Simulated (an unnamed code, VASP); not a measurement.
# Cross-check of C between VASP and the unnamed code

One calculation is typed for both programs; each brings its own data sets and cutoff. How far apart do they land? The cell is taken from a series of runs on this material, whose earlier steps may have relaxed or scaled it; both programs get it as it stands.

Calculated with the unnamed code; plane waves, with VASP 6.6.1 beside it; single point at PBEsol.

## Step 1: Set-up

The structure is trigonal, space group R-3m (No. 166). The conventional cell has a = 2.456 Å, b = 2.456 Å, c = 10.041 Å, α = 90.00°, β = 90.00°, γ = 120.00°. C has 3 C at 1.42 Å nearest.

## Step 2: unnamed code: single point, PBEsol

The unnamed code runs on its default PAW (the set named soft_2) files.

With cell and atoms fixed, the geometry can't cause a difference; cores, projectors, grids and the points listed under the comparison can.

Input file input.yaml:

```yaml
crystal:
  lattice:
    - [1.228028866, 0.709002796, 3.347011]
    - [-1.228028866, 0.709002796, 3.347011]
    - [0.0, -1.418005592, 3.347011]
  atoms:
    - { symbol: C, position: [0.833378671, 0.833378671, 0.833378671] }
    - { symbol: C, position: [0.166621329, 0.166621329, 0.166621329] }
hamiltonian:
  xc: pbesol
  pseudopotentials: { kind: paw }
kpoints:
  mp_grid: { grid: [14, 14, 14] }
scf:
  occupations: { method: gaussian, width: 0.02 }
  n_extra_bands: 4
output:
  forces: true
  stress: true
  eigenvalues: true
```

Started as:

```console
$ dft run input.yaml --threads 2 --pin off --max-ram 4608MiB --backend cpu --events-out ev --progress --plain --runs-dir out
```

Numbers of over 12 decimals in the logs are rounded to 6 here.

Output:

```text
basis.fft_grid_basis auto: the FFT boxes are laid along the combinations [[1, 0, -1], [0, 1, -1], [0, 0, 1]] of the cell's own vectors, 2.456, 2.456 and 3.635 Å long. The dense box has 18×18×25 points. Along the cell's own vectors, as sized, it would have 25×25×25, 1.93 times as many. Of the 12 symmetry operations that the crystal satisfies within crystal.symmetry.tolerance (time reversal apart; of a slab, those that [...]
scf.n_extra_bands = 4 over 4 filled bands (N_el = 8.0): the run solves 8 bands
Engine: dft, aarch64-unknown-linux-gnu
Pseudopotentials: kind: paw
Pseudopotential: C, paw, valence charge 4, recommended cutoff 420 eV (normal), C.paw
Functional definition: PBEsol
  exchange = pbesol_x
  correlation = pbesol_c
Crystal: 2 atoms, lattice volume = 17.485 Å³
Basis set: ecut = 420 eV, 329 PW (Γ), FFT grids on a1−a3, a2−a3, a3, exchange–correlation on 36×36×50 points (8 copies of the dense FFT grid, shifted against one another)
Bands: 8, of which v1, the nominal top of the filled ones, is band 4 counted from 1 (3 counted from 0)
Symmetry: 12 space group operations
Space group: R-3m (ITA 166), of the structure as read, at distance tolerance 2.6e-5 Å
k-points: 288 of 2744
Non-local potential: C, projectors of the file, l = 0: 2, l = 1: 2, l = 2: 1
PAW form: soft (Blöchl's): semilocal exchange-correlation on the pseudo side does not see the compensation charge
PAW frozen core: C, regenerated for the run's functional, and the local potential with it (the file was generated under x = pbe(κ = 0.804, μ = 0.219515), c = pbe(β = 0.066725))
PAW one-centre angular grid: C, 110 points (default); XC on 64 Gauss nodes
Initial density: superposition of atomic densities (neutral atoms: chi_scale 0, normalization atom), corrected by the library's trained network
Initial wavefunctions: pseudopotential atomic-orbital guess
Functional: x = pbesol(κ = 0.804, μ = 0.123457), c = pbesol(β = 0.046)
SCF iter   1: F=—  HF=-493.376595 eV  |F-HF|=—  |Δ(HF+E_count)|=         —  Δρ=3.47e-3  dr2=1.47e-3  ethr=1.77e-3  ⟨swp⟩=5.1  Hψ=15503  notcnv=0
preconditioner: auto → none  [insulator: Δε(μ)=0.659 eV  Ē_g=18.408 eV  σ=0.020 eV  W_gap=1.00  n_scr=2 (ndim 8)  ℏωp=25.1 eV  f_vac=0.001  D(μ)=0.00/eV (n_scr^D=0)  ε∞_Penn≈2.9]
SCF iter   2: F=—  HF=-493.376879 eV  |F-HF|=—  |Δ(HF+E_count)|=   2.85e-4  Δρ=1.47e-3  dr2=2.12e-4  ethr=1.84e-5  ⟨swp⟩=3.0  Hψ=6862  notcnv=0
SCF iter   3: F=—  HF=-493.376965 eV  |F-HF|=—  |Δ(HF+E_count)|=   8.63e-5  Δρ=2.06e-4  dr2=6.15e-6  ethr=2.66e-6  ⟨swp⟩=2.7  Hψ=4212  notcnv=0
SCF iter   4: F=—  HF=-493.376975 eV  |F-HF|=—  |Δ(HF+E_count)|=   9.71e-6  Δρ=4.12e-5  dr2=3.23e-7  ethr=7.68e-8  ⟨swp⟩=2.8  Hψ=3309  notcnv=0
iter 5 did not close the SCF: its close was put off for the readings that it lacked (scf_convergence_deferred on its scf_iter line)
SCF iter   5: F=-493.376975 eV  HF=-493.376975 eV  |F-HF|=3.43e-10  |Δ(HF+E_count)|=   3.12e-7  Δρ=2.98e-6  dr2=9.25e-10  ethr=4.04e-9  ⟨swp⟩=2.1  Hψ=3407  notcnv=0
SCF iter   6: F=-493.376975 eV  HF=-493.376975 eV  |F-HF|=2.32e-11  |Δ(HF+E_count)|=  3.31e-10  Δρ=6.90e-7  dr2=4.82e-11  ethr=1.16e-11  ⟨swp⟩=1.6  Hψ=7053  notcnv=0
the search or the solves at the SCF's close seem to have found levels that the self-consistency loop had missed (the run counts 1). By its estimate they hold under 1e-12 electrons; where the run keeps them, the occupations were computed again with them
SCF 1 converged in 6 iterations: F = -493.376975 eV  dr2 = 4.82e-11
  greatest PAW one-centre occupation: 0.673 electrons in one spin orbital (limit 2), on the C atom at site 1 (counted from 0), in its partial waves of l = 0
SCF converged after 6 iterations
Free energy (F): -493.376975 eV
Harris-Foulkes:  -493.376975 eV  (|F-HF|=2.32e-11)
Internal energy: -493.376975 eV  (E = F + TS)
E sigma→0 (E₀):  -493.376975 eV
Fermi energy:    7.076979 eV
--- Per-component energies (eV) ---
  E_band       = -17.118005
  E_kinetic    = 181.906689
  E_local      = -304.805634  (includes V_loc(G=0)·N_el)
  E_nonlocal   = 54.894917
  E_hartree    = 91.626592
  E_xc         = -95.286006
  E_vxc        = -118.439269  (∫ρ·V_xc dr)
  E_paw        = -190.982000  (= ΣΔE_a)
  E_vpaw       = -13.927812  (= ΣTr[D̂ρ^β])
  E_aug_tail   = 0.000017  (compensation charges beyond the density's cutoff)
  E_ewald      = -230.773752
  E_core_change = 0.042201  (= ΣΔE_core)
  E_smearing   = -0.000000  (= −TS)
  E_closure    = 0.000000  (closes the sum)
  Σ components = -493.376975   (vs F -493.376975, Δ=0.00e0)
--- Forces (eV/Å), atoms counted from 1 ---
  atom   1  C      0.00000000     0.00000000    -0.00098592
  atom   2  C      0.00000000    -0.00000000     0.00098592
  max |Σ_I F_I| component: 3.70e-17 eV/Å
--- Stress (GPa, compression-positive) ---
        1.295846      -0.000000      -0.000000
       -0.000000       1.295846      -0.000000
       -0.000000      -0.000000       1.469599
  P = ⅓ Tr σ = 1.3538 GPa (13.538 kbar)
--- Band table (eV; the first three rows and the last of 288) ---
  k-point 0: bands = ["-12.6985", "0.3811", "4.0481", "4.0481", "11.0361", "15.4429", "15.4429", "18.4986"]
  k-point 1: bands = ["-12.5743", "0.5070", "3.5621", "3.7913", "11.2126", "15.5071", "15.9636", "18.0650"]
  k-point 2: bands = ["-12.2029", "0.8829", "2.2857", "3.1542", "11.7410", "15.5382", "16.8892", "17.3818"]
  k-point 287: bands = ["-12.3847", "-1.6558", "4.0301", "4.0301", "15.3900", "15.3900", "17.3690", "18.7199"]
```

Elapsed: 3.4 s, on 2 threads of Arm Neoverse N1, shared host; peak memory 0.29 GiB.

The run ends at a pressure of 1.35 GPa, with forces up to 9.9e-4 eV/Å.

## Step 3: VASP: single point, PBEsol

The same cell, functional, mesh and smearing now go to VASP, with its own data sets and cutoff.

Lines of VASP's logs that name or quote its potential files are left out.

Input file INCAR:

```
SYSTEM = C
PREC = Accurate
ENCUT = 670
EDIFF = 1E-06
NELM = 100
ISMEAR = 0
SIGMA = 0.02
LREAL = .FALSE.
ALGO = Normal
GGA = PS
NBANDS = 10
LORBIT = 11
LWAVE = .FALSE.
LCHARG = .FALSE.
KPAR = 2
ISIF = 2
```

Input file POSCAR:

```
C
1.0
    1.2280288660      0.7090027960      3.3470110000
   -1.2280288660      0.7090027960      3.3470110000
    0.0000000000     -1.4180055920      3.3470110000
C
2
Direct
    0.8333786710      0.8333786710      0.8333786710
    0.1666213290      0.1666213290      0.1666213290
```

Input file KPOINTS:

```
Automatic mesh
0
Gamma
14 14 14
0 0 0
```

PAW data sets: C_GW (PBE family, release 64).

Started as:

```console
$ mpirun -np 2 vasp_std
```

Output:

```text
[banner, memory and clock lines left out]
running    2 mpi-ranks, on    1 nodes
 distrk:  each k-point on    1 cores,    2 groups
 distr:  one band on    1 cores,    1 groups

 POSCAR found type information on POSCAR C
 POSCAR found :  1 types and       2 ions
|                                                                             |
|               ----> ADVICE to this user running VASP <----                  |
|                                                                             |
|     You enforced a specific xc type in the INCAR file but a different       |
|     [... a line on the potential file left out ...]
|     I HOPE YOU KNOW WHAT YOU ARE DOING!                                     |
|                                                                             |

 LDA part: xc-table for (Slater+PW92), standard interpolation
 POSCAR, INCAR and KPOINTS ok, starting setup
 FFT: planning ... GRIDC
 FFT: planning ... GRID_SOFT
 FFT: planning ... GRID
 WAVECAR not read
 entering main loop
       N       E                     dE             d eps       ncg     rms          rms(c)
DAV:   1     0.319989034355E+02    0.31999E+02   -0.51244E+03  5776   0.908E+02
DAV:   2    -0.189312796060E+02   -0.50930E+02   -0.46712E+02  7712   0.260E+02
DAV:   3    -0.205314348564E+02   -0.16002E+01   -0.15938E+01  7890   0.360E+01
DAV:   4    -0.205405896080E+02   -0.91548E-02   -0.91511E-02  7630   0.294E+00
DAV:   5    -0.205406362315E+02   -0.46623E-04   -0.46621E-04  7684   0.183E-01    0.554E+00
DAV:   6    -0.196143557435E+02    0.92628E+00   -0.84676E-01  8598   0.738E+00    0.289E+00
DAV:   7    -0.193174903840E+02    0.29687E+00   -0.86043E-01  8714   0.697E+00    0.476E-01
DAV:   8    -0.193187259476E+02   -0.12356E-02   -0.13026E-02  6560   0.125E+00    0.572E-02
DAV:   9    -0.193187306227E+02   -0.46751E-05   -0.27713E-04  7378   0.144E-01    0.230E-02
DAV:  10    -0.193187725815E+02   -0.41959E-04   -0.57985E-05  6550   0.622E-02    0.665E-03
DAV:  11    -0.193187736946E+02   -0.11131E-05   -0.54447E-06  7318   0.196E-02    0.148E-03
DAV:  12    -0.193187736446E+02    0.50088E-07   -0.31882E-07  4454   0.482E-03
   1 F= -.19318774E+02 E0= -.19318774E+02  d E =-.318327E-52
```

Parts of OUTCAR (step 3):

```text
ion  position               nearest neighbor table
   1  0.833  0.833  0.833-   2 1.42   2 1.42   2 1.42
   2  0.167  0.167  0.167-   1 1.42   1 1.42   1 1.42

  LATTYP: Found a trigonal (rhomboedric) cell.
 ALAT       =     3.6349996554
 COS(alpha) =     0.7717354876

 Subroutine GETGRP returns: Found 12 space group operations
 (whereof 12 operations were pure point group operations)

The static configuration has the point symmetry D_3d.

 Found    288 irreducible k-points:

   k-points           NKPTS =    288   k-points in BZ     NKDIM =    288   number of bands    NBANDS=     10

   dimension x,y,z NGX =    32 NGY =   32 NGZ =   32
   dimension x,y,z NGXF=    64 NGYF=   64 NGZF=   64

   ENCUT  =  670.0 eV  49.24 Ry    7.02 a.u.   7.67  7.67  7.67*2*pi/ulx,y,z

   NELECT =       8.0000    total number of electrons

 k-points in reciprocal lattice and weights: Automatic mesh
   0.00000000  0.00000000  0.00000000       0.000
   0.07142857  0.00000000 -0.00000000       0.002
   0.14285714  0.00000000  0.00000000       0.002
   0.21428571  0.00000000  0.00000000       0.002
   0.28571429  0.00000000 -0.00000000       0.002
   0.35714286  0.00000000 -0.00000000       0.002
   0.42857143  0.00000000  0.00000000       0.002
   0.50000000  0.00000000 -0.00000000       0.001
   0.07142857  0.07142857 -0.00000000       0.002
[...]
-0.42857143  0.50000000  0.42857143       0.002
   0.50000000  0.50000000  0.50000000       0.000

 average (electrostatic) potential at core
       1 -50.8085       2 -50.8085

 E-fermi :   4.6437

 k-point     1 :       0.0000    0.0000    0.0000
  band No.  band energies     occupation
      1     -15.0017      2.00000
      2      -1.9308      2.00000
      3       1.7509      2.00000
      4       1.7509      2.00000
      5       8.7356      0.00000
      6      13.1367      0.00000
      7      13.1367      0.00000
      8      16.1969      0.00000
      9      17.7159      0.00000
    ...

 k-point     2 :       0.0714    0.0000   -0.0000
  band No.  band energies     occupation
      1     -14.8775      2.00000
      2      -1.8050      2.00000
      3       1.2642      2.00000
      4       1.4940      2.00000
      5       8.9122      0.00000
      6      13.2013      0.00000
      7      13.6598      0.00000
      8      15.7621      0.00000
      9      17.9287      0.00000
    ...

 k-point     3 :       0.1429    0.0000    0.0000
  band No.  band energies     occupation
      1     -14.5062      2.00000
      2      -1.4292      2.00000
      3      -0.0131      2.00000
      4       0.8574      2.00000
      5       9.4410      0.00000
      6      13.2347      0.00000
      7      14.5847      0.00000
      8      15.0827      0.00000
      9      18.6034      0.00000
    ...

  Total        0.1487741      0.1487741      0.1500235      0.0000000      0.0000000      0.0000000
  in kB       13.6324255     13.6324255     13.7469086      0.0000000      0.0000000      0.0000000
  external PRESSURE =      13.6705865 kB  Pullay stress =       0.0000000 kB

  energy-cutoff  :      670.00
  volume of cell :       17.48
      direct lattice vectors                 reciprocal lattice vectors
     1.228028866  0.709002796  3.347011000     0.407156553  0.235071946  0.099591347
    -1.228028866  0.709002796  3.347011000    -0.407156553  0.235071946  0.099591347
     0.000000000 -1.418005592  3.347011000     0.000000000 -0.470143891  0.099591347

 POSITION                                       TOTAL-FORCE (eV/Angst)
 -----------------------------------------------------------------------------------
      0.00000      0.00000      8.36798         0.000000     -0.000000     -0.000727
      0.00000      0.00000      1.67305         0.000000      0.000000      0.000727
 -----------------------------------------------------------------------------------
    total drift:                               -0.000000      0.000000     -0.000000

  FREE ENERGIE OF THE ION-ELECTRON SYSTEM (eV)
  ---------------------------------------------------
  free  energy   TOTEN  =       -19.3187736446 eV

  energy  without entropy=      -19.3187736446  energy(sigma->0) =      -19.31877364

 total charge
# of ion       s       p       d       tot
------------------------------------------
    1        0.827   1.748   0.000   2.576
    2        0.827   1.748   0.000   2.576
--------------------------------------------------
tot          1.655   3.497   0.000   5.152

[... 3 further parts left out ...]
```

The run ends at a pressure of 1.37 GPa, with forces up to 7.3e-4 eV/Å.

## Step 4: Differences

Known differences besides the PAW data sets themselves: the cutoff is 420 eV in the unnamed code and 670 eV in VASP; the unnamed code makes its cores anew for this functional, VASP keeps those of its PBE data sets; VASP leaves aspherical gradient terms in its spheres out (LASPH is not set), the unnamed code keeps them. Total energies have different zeros and are not compared.

The two programs side by side:

| quantity | unnamed code | VASP | difference |
| --- | --- | --- | --- |
| pressure (GPa) | 1.35 | 1.37 | -0.01 |
| gap on the k mesh (eV) | 0.661 | 0.662 | -0.001 |

The unnamed code's pressure holds a Pulay correction of 0.55 GPa; VASP's holds none.

## Step 5: Further runs

How far does this hang on the set-up? Further runs change one program's set-up at a time, as the table lists.

| run | difference in gap on the k mesh (eV) |
| --- | --- |
| as above | -7.1e-4 |
| VASP with the data sets C_h and a cutoff of 1190 eV | 3.9e-4 |

## Step 6: Results

```
difference in gap on the k mesh (single point, PBEsol) : -7.1e-4 eV
```

The difference in gap on the k mesh is -7.1e-4 eV (single point, PBEsol), within the 0.08 eV picked in this series as the mark of a large difference. For single point, PBEsol: VASP with the data sets C_h and a cutoff of 1190 eV turns the difference in gap on the k mesh from -7.1e-4 to 3.9e-4 eV, so VASP's own sets bracket the unnamed code's value. How closely two codes agree says nothing of how well the functional describes the real material.

[Lines on the potential files, build, host, timing and source positions are cut from VASP's logs without a mark.]

[Logs are printed without paths, hosts, clocks, repeated set-up lines and the standing remarks that a program may print on its own settings, such as how far it seeks lower states.]

[Hosts, paths, dates, database ids (printed as entryN), source tags and the programs' standing remarks are cut or masked in the printed files.]
